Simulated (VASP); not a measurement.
# SrMg (R-3m) in VASP: notebook

SrMg is run at these levels: PBEsol; tasks: single point.

Program: VASP 6.6.1. These are calculated values, not measurements. Logs are shortened: lines on timing, memory, paths and dates and some standing lists are left out, and cuts for length are marked.

### Step 1. The cell of the first run

The structure is trigonal, space group R-3m (No. 166). Conventional cell: a = 4.014 Å, b = 4.014 Å, c = 16.286 Å, α = 90.00°, β = 90.00°, γ = 120.00°. Within 4.7 Å of Sr (site symmetry -3m) lie 6 Mg at 3.57 Å and 6 Sr at 4.01 Å. Within 4.7 Å of Mg (site symmetry -3m) lie 6 Sr at 3.57 Å and 6 Mg at 4.01 Å.

### Step 2. Single point, PBEsol

The input, INCAR:

```
ALGO = Normal
EDIFF = 1E-6
ENCUT = 520
GGA = PS
ISIF = 2
ISMEAR = -1
LASPH = True
LCHARG = True
LELF = True
LREAL = False
LVHAR = True
LWAVE = False
NBANDS = 13
NELM = 100
PREC = Accurate
SIGMA = 0.15
```

The input, KPOINTS:

```
k-points
0
Gamma
  8 8 8
```

The input, POSCAR:

```
SrMg
1.0
    2.0071934148      1.1588538343      5.4287976431
   -2.0071934148      1.1588538343      5.4287976431
    0.0000000000     -2.3177076685      5.4287976431
Sr Mg
1 1
Direct
    0.5000000000      0.5000000000      0.5000000000
    0.0000000000      0.0000000000      0.0000000000
```

Potentials or basis: VASP PAW PBE potentials, release 64 (Sr_sv, Mg).

Started as:

```bash
$ cat potpaw_PBE.64/Sr_sv/POTCAR potpaw_PBE.64/Mg/POTCAR > POTCAR
$ mpirun -np 1 vasp_std > vasp.out
```

OUTCAR:

```text
EDIFF = 1E-6
   ENCUT = 520
   GGA = PS
   ISIF = 2
   ISMEAR = -1
   LASPH = True
   LREAL = False
   NELM = 100
   PREC = Accurate

 ion  position               nearest neighbor table
   1  0.500  0.500  0.500-   2 3.57   2 3.57   2 3.57   2 3.57   2 3.57   2 3.57
   2  0.000  0.000  0.000-   1 3.57   1 3.57   1 3.57   1 3.57   1 3.57   1 3.57

  LATTYP: Found a trigonal (rhomboedric) cell.
 ALAT       =     5.9028477418
 COS(alpha) =     0.7687480670

  Lattice vectors:

 A1 = (   2.0071934148,   1.1588538343,   5.4287976431)
 A2 = (  -2.0071934148,   1.1588538343,   5.4287976431)
 A3 = (   0.0000000000,  -2.3177076685,   5.4287976431)

Analysis of symmetry for initial positions (statically):
=====================================================================
 Subroutine PRICEL returns:
 Original cell was already a primitive cell.

 Routine SETGRP: Setting up the symmetry group for a
 trigonal (rhombohedral) supercell.

 Subroutine GETGRP returns: Found 12 space group operations
 (whereof 12 operations were pure point group operations)
 out of a pool of 12 trial point group operations.

The static configuration has the point symmetry D_3d.

Analysis of symmetry for dynamics (positions and initial velocities):
=====================================================================
 Subroutine PRICEL returns:
 Original cell was already a primitive cell.

 Routine SETGRP: Setting up the symmetry group for a
 trigonal (rhombohedral) supercell.

 Subroutine GETGRP returns: Found 12 space group operations
 (whereof 12 operations were pure point group operations)
 out of a pool of 12 trial point group operations.

The dynamic configuration has the point symmetry D_3d.

 Subroutine INISYM returns: Found 12 space group operations
 (whereof 12 operations are pure point group operations),
 and found     1 'primitive' translations

----------------------------------------------------------------------------------------

                                     Primitive cell

  volume of cell :      75.7657

  direct lattice vectors                    reciprocal lattice vectors
     2.007193415  1.158853834  5.428797643     0.249104046  0.143820266  0.061400950
    -2.007193415  1.158853834  5.428797643    -0.249104046  0.143820266  0.061400950
     0.000000000 -2.317707669  5.428797643     0.000000000 -0.287640532  0.061400950

  length of vectors
     5.902847742  5.902847742  5.902847845     0.294121014  0.294121014  0.294120982

  position of ions in fractional coordinates (direct lattice)
     0.500000000  0.500000000  0.500000000
     0.000000000  0.000000000  0.000000000

  ion indices of the primitive-cell ions
   primitive index   ion index
                 1           1
                 2           2

----------------------------------------------------------------------------------------

 KPOINTS: k-points

Automatic generation of k-mesh.
 Grid dimensions read from file:
 generate k-points for:    8    8    8

 Generating k-lattice:

  Cartesian coordinates                     Fractional coordinates (reciprocal lattice)
     0.031138006  0.017977533  0.007675119     0.125000000  0.000000000  0.000000000
    -0.031138006  0.017977533  0.007675119     0.000000000  0.125000000  0.000000000
     0.000000000 -0.035955066  0.007675119     0.000000000  0.000000000  0.125000000

  Length of vectors
     0.036765127  0.036765127  0.036765123

  Shift w.r.t. Gamma in fractional coordinates (k-lattice)
     0.000000000  0.000000000  0.000000000

 Subroutine IBZKPT returns following result:
 ===========================================

 Found     65 irreducible k-points:

 Following reciprocal coordinates:
            Coordinates               Weight
  0.000000  0.000000  0.000000      1.000000
  0.125000  0.000000  0.000000      6.000000
  0.250000  0.000000  0.000000      6.000000
  0.375000 -0.000000  0.000000      6.000000
  0.500000  0.000000  0.000000      3.000000
  0.125000  0.125000  0.000000      6.000000
[... 16 lines left out ...]
  0.250000  0.125000  0.125000      6.000000
  0.375000  0.125000  0.125000      6.000000
 [... further k-points ...]
   k-points           NKPTS =     65   k-points in BZ     NKDIM =     65   number of bands    NBANDS=     13
   number of dos      NEDOS =    301   number of ions     NIONS =      2
   total plane-waves  NPLWV = 110592
   dimension x,y,z NGX =    48 NGY =   48 NGZ =   48
   dimension x,y,z NGXF=    96 NGYF=   96 NGZF=   96
   ions per type =               1   1
   NGX,Y,Z   is equivalent  to a cutoff of  13.52, 13.52, 13.52 a.u.
   NGXF,Y,Z  is equivalent  to a cutoff of  27.04, 27.04, 27.04 a.u.
 SYSTEM =  unknown system
   PREC   = accura    normal or accurate (medium, high low for compatibility)
   ISTART =      0    job   : 0-new  1-cont  2-samecut
   ICHARG =      2    charge: 1-file 2-atom 10-const
   ISPIN  =      1    spin polarized calculation?
   LNONCOLLINEAR =      F non collinear calculations
   LSORBIT =      F    spin-orbit coupling
   LASPH  =      T    aspherical Exc in radial PAW
   ENCUT  =  520.0 eV  38.22 Ry    6.18 a.u.  10.98 10.98 10.98*2*pi/ulx,y,z
   NELM   =    100;   NELMIN=  2; NELMDL= -5     # of ELM steps
   EDIFF  = 0.1E-05   stopping-criterion for ELM
   LREAL  =      F    real-space projection
   EDIFFG = 0.1E-04   stopping-criterion for IOM
   NSW    =      0    number of steps for IOM
   IBRION =     -1    ionic relax: 0-MD 1-quasi-New 2-CG
   NFREE  =      0    steps in history (QN), initial steepest desc. (CG)
   ISIF   =      2    stress and relaxation
   ISYM   =      2    0-nonsym 1-usesym 2-fastsym
   POTIM  = 0.5000    time-step for ionic-motion
   TEBEG  =    0.0;   TEEND  =   0.0 temperature during run
   PSTRESS=    0.0 pullay stress
   NELECT =      12.0000    total number of electrons
   NUPDOWN=      -1.0000    fix difference up-down
   EMIN   =  10.00;   EMAX   =-10.00  energy-range for DOS
   EFERMI =   0.00;   METHOD = LEGACY
   ISMEAR =    -1;   SIGMA  =   0.15  broadening in eV -4-tet -1-fermi 0-gaus
   EFERMI_NEDOS =   21; number of points for ismear=-14 and -15
   IALGO  =     38    algorithm
   IMIX   =      4    mixing-type and parameters
     AMIX     =   0.40;   BMIX     =  1.00
     AMIX_MAG =   1.60;   BMIX_MAG =  1.00
  volume/ion in A,a.u.               =      37.88       255.65
  Fermi-wavevector in a.u.,A,eV,Ry     =   0.885750  1.673824 10.674484  0.784552
  Thomas-Fermi vector in A             =   2.006824
   LORBIT       =      0    0 simple, 1 ext, 2 COOP (PROOUT), +10 PAW based schemes
   GGA     = PS    functional components
   LHFCALC =     F    Hartree Fock is set to
   AEXX    =    0.0000 exact exchange contribution
   IVDW    =     0    specifies the selected vdW correction
   LEPSILON=     F    determine dielectric tensor
   LRPA    =     F    only Hartree local field effects (RPA)
 non-spin polarized calculation
  energy-cutoff  :      520.00
  volume of cell :       75.77
 maximum number of plane-waves:      2072
 NGX is ok and might be reduce to    48
   NGX = 21   NGY = 21   NGZ = 21

 number of electron      12.0000000 magnetization

 Free energy of the ion-electron system (eV)
  ---------------------------------------------------
  ext. energy  EPLUGINS =         0.00000000
  ---------------------------------------------------
  free energy    TOTEN  =        -3.38178574 eV

  energy without entropy =       -3.22864536  energy(sigma->0) =       -3.30521555

 E-fermi :   1.6516     XC(G=0):  -7.8937

 val. band max:        1.6461896788   @ k =   0.2500   0.0000   0.0000
 cond. band min:       1.6535859863   @ k =   0.3750  -0.0000   0.0000
 fundamental gap:      0.0073963074
 Fermi energy:         1.6516240933

 k-point     1 :       0.0000    0.0000    0.0000
  band No.  band energies     occupation
      1     -34.2573      2.00000
      2     -16.3151      2.00000
      3     -16.1559      2.00000
      4     -16.1559      2.00000
      5      -3.0470      2.00000
      6       1.3976      1.68937
      7       2.3488      0.01898
      8       4.5013      0.00000
      9       4.5014      0.00000
     10       5.8180      0.00000
     11       5.8180      0.00000
     12       8.2904      0.00000
     13       8.4422      0.00000

 k-point     2 :       0.1250    0.0000    0.0000
  band No.  band energies     occupation
      1     -34.2540      2.00000
      2     -16.3087      2.00000
      3     -16.2002      2.00000
      4     -16.1660      2.00000
      5      -2.8125      2.00000
      6       1.5393      1.35780
      7       2.3801      0.01544
      8       4.0352      0.00000
      9       4.7601      0.00000
     10       5.4769      0.00000
     11       5.5509      0.00000
     12       7.5413      0.00000
     13       8.4089      0.00000

 k-point     3 :       0.2500    0.0000    0.0000
  band No.  band energies     occupation
      1     -34.2461      2.00000
      2     -16.3051      2.00000
      3     -16.2931      2.00000
      4     -16.1901      2.00000
      5      -2.1405      2.00000
      6       1.6462      1.01811
      7       2.7622      0.00122
      8       3.0144      0.00023
      9       4.6902      0.00000
     10       4.8914      0.00000
     11       5.5092      0.00000
     12       7.2920      0.00000
     13       8.0403      0.00000
[... 305 lines left out ...]
 k-point    23 :       0.2500    0.1250    0.1250
  band No.  band energies     occupation
      1     -34.2540      2.00000
      2     -16.3110      2.00000
      3     -16.2003      2.00000
      4     -16.1660      2.00000
      5      -2.6579      2.00000
      6       0.8046      1.99297
      7       3.0119      0.00023
      8       3.9845      0.00000
      9       4.7358      0.00000
     10       5.4356      0.00000
     11       5.7058      0.00000
     12       7.5239      0.00000
     13       8.3016      0.00000

 k-point    24 :       0.3750    0.1250    0.1250
  band No.  band energies     occupation
      1     -34.2460      2.00000
      2     -16.3053      2.00000
      3     -16.2951      2.00000
      4     -16.1901      2.00000
      5      -1.9471      2.00000
      6       0.9697      1.97901
      7       2.8395      0.00073
      8       3.4356      0.00001
      9       4.8202      0.00000
     10       4.8689      0.00000
     11       5.5541      0.00000
     12       6.9226      0.00000
     13       7.7131      0.00000

 [... further k-points ...]

------------------------ aborting loop because EDIFF is reached ----------------------------------------

  FORCE on cell =-STRESS in cart. coord.  units (eV):
  Direction    XX          YY          ZZ          XY          YZ          ZX
  --------------------------------------------------------------------------------------
  -------------------------------------------------------------------------------------
  Total       -0.0970116     -0.0970116      0.5176710      0.0000000      0.0000000     -0.0000000
  in kB       -2.0514529     -2.0514535     10.9469113      0.0000000      0.0000000     -0.0000000
  external PRESSURE =       2.2813349 kB  Pullay stress =       0.0000000 kB

 VOLUME and BASIS-vectors are now :
 -----------------------------------------------------------------------------
  energy-cutoff  :      520.00
  volume of cell :       75.77
      direct lattice vectors                 reciprocal lattice vectors
     2.007193415  1.158853834  5.428797643     0.249104046  0.143820266  0.061400950
    -2.007193415  1.158853834  5.428797643    -0.249104046  0.143820266  0.061400950
     0.000000000 -2.317707669  5.428797643     0.000000000 -0.287640532  0.061400950

 POSITION                                       TOTAL-FORCE (eV/Angst)
 -----------------------------------------------------------------------------------
      0.00000      0.00000      8.14320         0.000000     -0.000000      0.000000
      0.00000      0.00000      0.00000        -0.000000      0.000000     -0.000000
 -----------------------------------------------------------------------------------
    total drift:                                0.000000      0.000000     -0.000000

  FREE ENERGIE OF THE ION-ELECTRON SYSTEM (eV)
  ---------------------------------------------------
  free  energy   TOTEN  =        -3.3817857393 eV

  energy  without entropy=       -3.2286453639  energy(sigma->0) =       -3.30521555
```

It took 2.4 min on 1 thread of Intel Xeon 8259CL, shared host; peak memory 0.35 GiB.

Results:

```yaml
Free_energy: -3.3818 eV
Pressure: 0.2 GPa
Band_gap_on_the_k_mesh: zero (bands 6 and 7 overlap by 0.62 eV)
```

Caveat: the PAW data sets were made with another functional, which shifts forces and pressure a little.

### Step 3. Single point, PBEsol

This run uses another cell than the first one, of 39.08 Å³/atom.

The input, INCAR:

```
PREC = Accurate ; ENCUT = 520
EDIFF = 1E-6 ; ISMEAR = -1
SIGMA = 0.15 ; LREAL = False
LASPH = True ; NELM = 80
ALGO = Normal ; ISIF = 2
LWAVE = False ; LCHARG = False
GGA = PS ; NBANDS = 13
```

The input, KPOINTS:

```
Automatic mesh
0
Gamma
  8 8 8
```

The input, POSCAR:

```
SrMg
1.0
    2.0281031844      1.1709260972      5.4853516886
   -2.0281031844      1.1709260972      5.4853516886
    0.0000000000     -2.3418521944      5.4853516886
Sr Mg
1 1
Direct
    0.5000000000      0.5000000000      0.5000000000
    0.0000000000      0.0000000000      0.0000000000
```

Potentials or basis: VASP PAW PBE potentials, release 64 (Sr_sv, Mg).

Started as:

```bash
$ cat potpaw_PBE.64/Sr_sv/POTCAR potpaw_PBE.64/Mg/POTCAR > POTCAR
$ mpirun -np 1 vasp_std > vasp.out
```

Run time: 2.2 min. Hardware: 1 thread of Intel Xeon 8259CL, shared host; peak memory 0.35 GiB.

The run converged. Its results:

```yaml
Free_energy: -3.3811 eV
Pressure: -0.3 GPa
Band_gap_on_the_k_mesh: zero (bands 6 and 7 overlap by 0.59 eV)
```

Stress tensor (GPa, compression positive):
```
-0.65  0.00  0.00
 0.00 -0.65  0.00
 0.00  0.00  0.39
```

Levels at points of the mesh, in eV from the Fermi level:
```csv
k point,band 3,band 4,band 5,band 6,band 7,band 8,band 9,band 10
"(0.00, 0.00, 0.00)",-17.88,-17.88,-4.63,-0.24,0.65,2.81,2.81,4.09
"(0.50, 0.00, 0.00)",-17.98,-17.94,-1.46,-1.44,-0.14,1.73,2.62,2.84
"(0.50, 0.50, 0.00)",-17.99,-17.94,-1.98,-0.50,0.10,1.04,2.18,3.61
"(0.50, 0.50, 0.50)",-17.88,-17.88,-3.50,-2.79,2.25,2.69,2.69,4.32
```

Caveat: the PAW data sets were made with another functional, which shifts forces and pressure a little.

[end of part 1 of 2]
